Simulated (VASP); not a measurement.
# YAu2 (I4/mmm) in VASP: further runs, part 3 of 3

VASP 6.6.1. Earlier steps stand in the parts before.

### Step 4. Single point, PBEsol

This run uses another cell than the first one, of 21.42 Å³/atom.

File INCAR:

```
SYSTEM = YAu2
PREC = Accurate
ENCUT = 520
EDIFF = 1E-6
ISMEAR = 0
SIGMA = 0.15
LREAL = .FALSE.
LASPH = .TRUE.
NELM = 100
ALGO = Normal
ISIF = 2
LWAVE = .FALSE.
LCHARG = .FALSE.
GGA = PS
NBANDS = 24
```

File KPOINTS:

```
regular mesh
0
G
  11 11 11
  0 0 0
```

File POSCAR:

```
YAu2
1.0
   -1.8778089156      1.8778089156      4.5554072483
    1.8778089156     -1.8778089156      4.5554072483
    1.8778089156      1.8778089156     -4.5554072483
Y Au
1 2
Direct
    0.0000000000      0.0000000000      0.0000000000
    0.6651470000      0.6651470000      0.0000000000
    0.3348530000      0.3348530000      0.0000000000
```

Potentials or basis: VASP PAW PBE potentials, release 64 (Y_sv, Au).

Started as:

```
$ cat potpaw_PBE.64/Y_sv/POTCAR potpaw_PBE.64/Au/POTCAR > POTCAR
$ mpirun -np 1 vasp_std > vasp.out
```

OUTCAR:

```text
SYSTEM = YAu2
   PREC = Accurate
   ENCUT = 520
   EDIFF = 1E-6
   ISMEAR = 0
   LREAL = .FALSE.
   LASPH = .TRUE.
   NELM = 100
   ISIF = 2
   GGA = PS

 ion  position               nearest neighbor table
   1  0.000  0.000  0.000-   2 3.05   3 3.05   2 3.05   3 3.05   2 3.05   3 3.05   2 3.05   3 3.05
                             3 3.05   2 3.05
   2  0.665  0.665  0.000-   3 3.01   1 3.05   1 3.05   1 3.05   1 3.05   1 3.05   3 3.07   3 3.07
                             3 3.07   3 3.07
   3  0.335  0.335  0.000-   2 3.01   1 3.05   1 3.05   1 3.05   1 3.05   1 3.05   2 3.07   2 3.07
                             2 3.07   2 3.07

  LATTYP: Found a body centered tetragonal cell.
 ALAT       =     3.7556178312
 C/A-ratio  =     2.4259162956

  Lattice vectors:

 A1 = (  -1.8778089156,   1.8778089156,   4.5554072483)
 A2 = (   1.8778089156,  -1.8778089156,   4.5554072483)
 A3 = (   1.8778089156,   1.8778089156,  -4.5554072483)

Analysis of symmetry for initial positions (statically):
=====================================================================
 Subroutine PRICEL returns:
 Original cell was already a primitive cell.

 Routine SETGRP: Setting up the symmetry group for a
 body centered tetragonal supercell.

 Subroutine GETGRP returns: Found 16 space group operations
 (whereof 16 operations were pure point group operations)
 out of a pool of 16 trial point group operations.

The static configuration has the point symmetry D_4h.

Analysis of symmetry for dynamics (positions and initial velocities):
=====================================================================
 Subroutine PRICEL returns:
 Original cell was already a primitive cell.

 Routine SETGRP: Setting up the symmetry group for a
 body centered tetragonal supercell.

 Subroutine GETGRP returns: Found 16 space group operations
 (whereof 16 operations were pure point group operations)
 out of a pool of 16 trial point group operations.

The dynamic configuration has the point symmetry D_4h.

 Subroutine INISYM returns: Found 16 space group operations
 (whereof 16 operations are pure point group operations),
 and found     1 'primitive' translations

----------------------------------------------------------------------------------------

                                     Primitive cell

  volume of cell :      64.2525

  direct lattice vectors                    reciprocal lattice vectors
    -1.877808916  1.877808916  4.555407248     0.000000000  0.266267774  0.109759671
     1.877808916 -1.877808916  4.555407248     0.266267774  0.000000000  0.109759671
     1.877808916  1.877808916 -4.555407248     0.266267774  0.266267774  0.000000000

  length of vectors
     5.272956272  5.272956272  5.272956272     0.288002974  0.288002974  0.376559497

  position of ions in fractional coordinates (direct lattice)
     0.000000000  0.000000000  0.000000000
     0.665147000  0.665147000  0.000000000
     0.334853000  0.334853000  0.000000000

  ion indices of the primitive-cell ions
   primitive index   ion index
                 1           1
                 2           2
                 3           3

----------------------------------------------------------------------------------------

 KPOINTS: regular mesh

Automatic generation of k-mesh.
 Grid dimensions read from file:
 generate k-points for:   11   11   11

 Generating k-lattice:

  Cartesian coordinates                     Fractional coordinates (reciprocal lattice)
     0.000000000  0.024206161  0.009978152     0.090909091  0.000000000 -0.000000000
     0.024206161  0.000000000  0.009978152     0.000000000  0.090909091 -0.000000000
     0.024206161  0.024206161  0.000000000     0.000000000  0.000000000  0.090909091

  Length of vectors
     0.026182089  0.026182089  0.034232682

  Shift w.r.t. Gamma in fractional coordinates (k-lattice)
     0.000000000  0.000000000  0.000000000

 Subroutine IBZKPT returns following result:
 ===========================================

 Found    126 irreducible k-points:

 Following reciprocal coordinates:
            Coordinates               Weight
  0.000000  0.000000  0.000000      1.000000
  0.090909 -0.000000  0.000000      8.000000
  0.181818  0.000000  0.000000      8.000000
  0.272727 -0.000000  0.000000      8.000000
  0.363636 -0.000000  0.000000      8.000000
  0.454545  0.000000 -0.000000      8.000000
[... 16 lines left out ...]
 -0.272727  0.181818 -0.000000     16.000000
 -0.181818  0.181818  0.000000      4.000000
 [... further k-points ...]
   k-points           NKPTS =    126   k-points in BZ     NKDIM =    126   number of bands    NBANDS=     24
   number of dos      NEDOS =    301   number of ions     NIONS =      3
   total plane-waves  NPLWV =  64000
   dimension x,y,z NGX =    40 NGY =   40 NGZ =   40
   dimension x,y,z NGXF=    80 NGYF=   80 NGZF=   80
   ions per type =               1   2
   NGX,Y,Z   is equivalent  to a cutoff of  12.61, 12.61, 12.61 a.u.
   NGXF,Y,Z  is equivalent  to a cutoff of  25.22, 25.22, 25.22 a.u.
 SYSTEM =  YAu2
   PREC   = accura    normal or accurate (medium, high low for compatibility)
   ISTART =      0    job   : 0-new  1-cont  2-samecut
   ICHARG =      2    charge: 1-file 2-atom 10-const
   ISPIN  =      1    spin polarized calculation?
   LNONCOLLINEAR =      F non collinear calculations
   LSORBIT =      F    spin-orbit coupling
   LASPH  =      T    aspherical Exc in radial PAW
   ENCUT  =  520.0 eV  38.22 Ry    6.18 a.u.   9.80  9.80  9.80*2*pi/ulx,y,z
   NELM   =    100;   NELMIN=  2; NELMDL= -5     # of ELM steps
   EDIFF  = 0.1E-05   stopping-criterion for ELM
   LREAL  =      F    real-space projection
   EDIFFG = 0.1E-04   stopping-criterion for IOM
   NSW    =      0    number of steps for IOM
   IBRION =     -1    ionic relax: 0-MD 1-quasi-New 2-CG
   NFREE  =      0    steps in history (QN), initial steepest desc. (CG)
   ISIF   =      2    stress and relaxation
   ISYM   =      2    0-nonsym 1-usesym 2-fastsym
   POTIM  = 0.5000    time-step for ionic-motion
   TEBEG  =    0.0;   TEEND  =   0.0 temperature during run
   PSTRESS=    0.0 pullay stress
   NELECT =      33.0000    total number of electrons
   NUPDOWN=      -1.0000    fix difference up-down
   EMIN   =  10.00;   EMAX   =-10.00  energy-range for DOS
   EFERMI =   0.00;   METHOD = LEGACY
   ISMEAR =     0;   SIGMA  =   0.15  broadening in eV -4-tet -1-fermi 0-gaus
   EFERMI_NEDOS =   21; number of points for ismear=-14 and -15
   IALGO  =     38    algorithm
   IMIX   =      4    mixing-type and parameters
     AMIX     =   0.40;   BMIX     =  1.00
     AMIX_MAG =   1.60;   BMIX_MAG =  1.00
  volume/ion in A,a.u.               =      21.42       144.53
  Fermi-wavevector in a.u.,A,eV,Ry     =   1.311041  2.477508 23.386068  1.718827
  Thomas-Fermi vector in A             =   2.441529
   LORBIT       =      0    0 simple, 1 ext, 2 COOP (PROOUT), +10 PAW based schemes
   GGA     = PS    functional components
   LHFCALC =     F    Hartree Fock is set to
   AEXX    =    0.0000 exact exchange contribution
   IVDW    =     0    specifies the selected vdW correction
   LEPSILON=     F    determine dielectric tensor
   LRPA    =     F    only Hartree local field effects (RPA)
 non-spin polarized calculation
 Gauss-broadening in eV      SIGMA  =   0.15
  energy-cutoff  :      520.00
  volume of cell :       64.25
 maximum number of plane-waves:      1743
   NGX = 19   NGY = 19   NGZ = 19

 number of electron      32.9999999 magnetization

 Free energy of the ion-electron system (eV)
  ---------------------------------------------------
  ext. energy  EPLUGINS =         0.00000000
  ---------------------------------------------------
  free energy    TOTEN  =       -17.22563618 eV

  energy without entropy =      -17.21102964  energy(sigma->0) =      -17.21833291

 E-fermi :   6.5292     XC(G=0): -11.4989

 val. band max:        6.5115776790   @ k =   0.3636   0.1818   0.0000
 cond. band min:       6.5347477603   @ k =   0.3636   0.0909   0.0909
 fundamental gap:      0.0231700814
 Fermi energy:         6.5292480324

 k-point     1 :       0.0000    0.0000    0.0000
  band No.  band energies     occupation
      1     -36.1094      2.00000
      2     -16.1485      2.00000
      3     -16.0609      2.00000
      4     -16.0609      2.00000
      5      -1.4492      2.00000
      6       1.2033      2.00000
[... 16 lines left out ...]
     23      15.1053      0.00000
     24      15.5969      0.00000
[... 598 lines left out ...]
      2     -16.1344      2.00000
      3     -16.1236      2.00000
      4     -16.1165      2.00000
      5      -0.6287      2.00000
      6       1.3176      2.00000
[... 16 lines left out ...]
     23      13.7134      0.00000
     24      14.3633      0.00000

 [... further k-points ...]
[... 5 lines left out ...]
  --------------------------------------------------------------------------------------
  -------------------------------------------------------------------------------------
  Total       -2.2840657     -2.2840657     -2.7190417      0.0000000      0.0000000     -0.0000000
  in kB      -56.9546484    -56.9546484    -67.8010569      0.0000000      0.0000000     -0.0000000
  external PRESSURE =     -60.5701179 kB  Pullay stress =       0.0000000 kB

 VOLUME and BASIS-vectors are now :
 -----------------------------------------------------------------------------
  energy-cutoff  :      520.00
  volume of cell :       64.25
      direct lattice vectors                 reciprocal lattice vectors
    -1.877808916  1.877808916  4.555407248     0.000000000  0.266267774  0.109759671
     1.877808916 -1.877808916  4.555407248     0.266267774  0.000000000  0.109759671
     1.877808916  1.877808916 -4.555407248     0.266267774  0.266267774  0.000000000

 POSITION                                       TOTAL-FORCE (eV/Angst)
 -----------------------------------------------------------------------------------
      0.00000      0.00000      0.00000         0.000000      0.000000      0.000000
      0.00000      0.00000      6.06003         0.000000      0.000000     -0.006572
      0.00000      0.00000      3.05078        -0.000000     -0.000000      0.006572
 -----------------------------------------------------------------------------------
    total drift:                                0.000000      0.000000     -0.000000

  FREE ENERGIE OF THE ION-ELECTRON SYSTEM (eV)
  ---------------------------------------------------
  free  energy   TOTEN  =       -17.2256361820 eV

  energy  without entropy=      -17.2110296432  energy(sigma->0) =      -17.21833291
```

It took 3 min on 1 thread of Intel Xeon 6975P-C (Granite Rapids), shared host; peak memory 0.39 GiB.

What came out:

```
Free energy            : -17.2256 eV
Pressure               : -6.1 GPa
Largest force          : 0.007 eV/Å
Band gap on the k mesh : zero (an odd number of electrons rules out a gap without spin polarisation)
```

Forces on the atoms (eV/Å):
```
Y    0.000  0.000  0.000
Au   0.000  0.000 -0.007
Au   0.000  0.000  0.007
```

Stress tensor (GPa, compression positive):
```
-5.70  0.00  0.00
 0.00 -5.70  0.00
 0.00  0.00 -6.78
```

Levels at points of the mesh, in eV from the Fermi level:
```
           k point  band 14  band 15  band 16  band 17  band 18  band 19
(0.00, 0.00, 0.00)    -4.19    -3.33    -0.98     1.27     1.56     1.67
```

Caveat: the cell stands under tension; the PAW data sets were made with another functional, which shifts forces and pressure a little; spin-orbit coupling is left out, which moves the levels of the heavy elements.

### Step 5. Single point, PBEsol

This run uses another cell than the first one, of 21.97 Å³/atom.

File INCAR:

```
PREC     = Accurate       # precision mode
ENCUT    = 520            # plane-wave cutoff, eV
EDIFF    = 1E-7           # SCF threshold, eV
ISMEAR   = 0              # smearing method
SIGMA    = 0.15           # smearing width, eV
LREAL    = F              # projectors in reciprocal space
LASPH    = T              # aspherical terms in the spheres
NELM     = 60             # most SCF steps
ALGO     = Normal         # electronic algorithm
ISIF     = 2              # what is computed and relaxed
LWAVE    = F              # write WAVECAR
LCHARG   = F              # write CHGCAR
GGA      = PS             # functional
NBANDS   = 24             # bands
```

File KPOINTS:

```
Automatic mesh
0
Gamma
  11 11 11
```

File POSCAR:

```
YAu2
1.0
   -1.8939282355      1.8939282355      4.5945113691
    1.8939282355     -1.8939282355      4.5945113691
    1.8939282355      1.8939282355     -4.5945113691
Y Au
1 2
Direct
    0.0000000000      0.0000000000      0.0000000000
    0.6651470000      0.6651470000      0.0000000000
    0.3348530000      0.3348530000      0.0000000000
```

Started as:

```
$ cat potpaw_PBE.64/Y_sv/POTCAR potpaw_PBE.64/Au/POTCAR > POTCAR
$ mpirun -np 1 vasp_std > vasp.out
```

Run time: 3.2 min. Hardware: 1 thread of Intel Xeon 6975P-C (Granite Rapids), shared host; peak memory 0.4 GiB.

Results (log left out):

| Property | Result |
| --- | --- |
| Free energy | -17.1523 eV |
| Pressure | -8.1 GPa |
| Largest force | 0.040 eV/Å |
| Band gap on the k mesh | zero (an odd number of electrons rules out a gap without spin polarisation) |

Forces on the atoms (eV/Å):
```
Y    0.000  0.000  0.000
Au   0.000  0.000 -0.040
Au   0.000  0.000  0.040
```

Stress tensor (GPa, compression positive):
```
-7.62  0.00  0.00
 0.00 -7.62  0.00
 0.00  0.00 -9.07
```

Levels at points of the mesh, in eV from the Fermi level:
| k point | band 12 | band 13 | band 14 | band 15 | band 16 | band 17 | band 18 | band 19 | band 20 | band 21 |
| --- | --- | --- | --- | --- | --- | --- | --- | --- | --- | --- |
| (0.00, 0.00, 0.00) | -4.19 | -4.13 | -4.13 | -3.30 | -0.94 | 1.24 | 1.47 | 1.65 | 1.65 | 4.04 |

Caveat: the cell stands under tension; the PAW data sets were made with another functional, which shifts forces and pressure a little; spin-orbit coupling is left out, which moves the levels of the heavy elements.

### Step 6. Summary

| cell | gap on the mesh (eV) | pressure (GPa) | largest force (eV/Å) |
| --- | --- | --- | --- |
| a = 5.180 Å, angles 138.3, 138.3, 60.5°, 3 atoms | none | -0.8 | 0.07 |
| a = 5.227 Å, angles 138.3, 138.3, 60.5°, 3 atoms | none | -3.6 | 0.03 |
| a = 5.273 Å, angles 138.3, 138.3, 60.5°, 3 atoms | none | -6.1 | 0.01 |
| a = 5.318 Å, angles 138.3, 138.3, 60.5°, 3 atoms | none | -8.1 | 0.04 |

Alike in all rows: task single point; level PBEsol; potentials or basis VASP PAW PBE potentials, release 64 (Y_sv, Au); no spin polarisation; k mesh 11 × 11 × 11; cutoff (eV) 520; smearing gaussian 0.15 eV.

Caveats: the PAW data sets were made with another functional, which shifts forces and pressure a little; spin-orbit coupling is left out, which moves the levels of the heavy elements; the cell stands under tension (at least some runs).

Total energies depend on the potentials used, so only differences within one code and one set of settings carry meaning.

The gap in the log of VASP goes by the Fermi energy; the results here count the filled bands.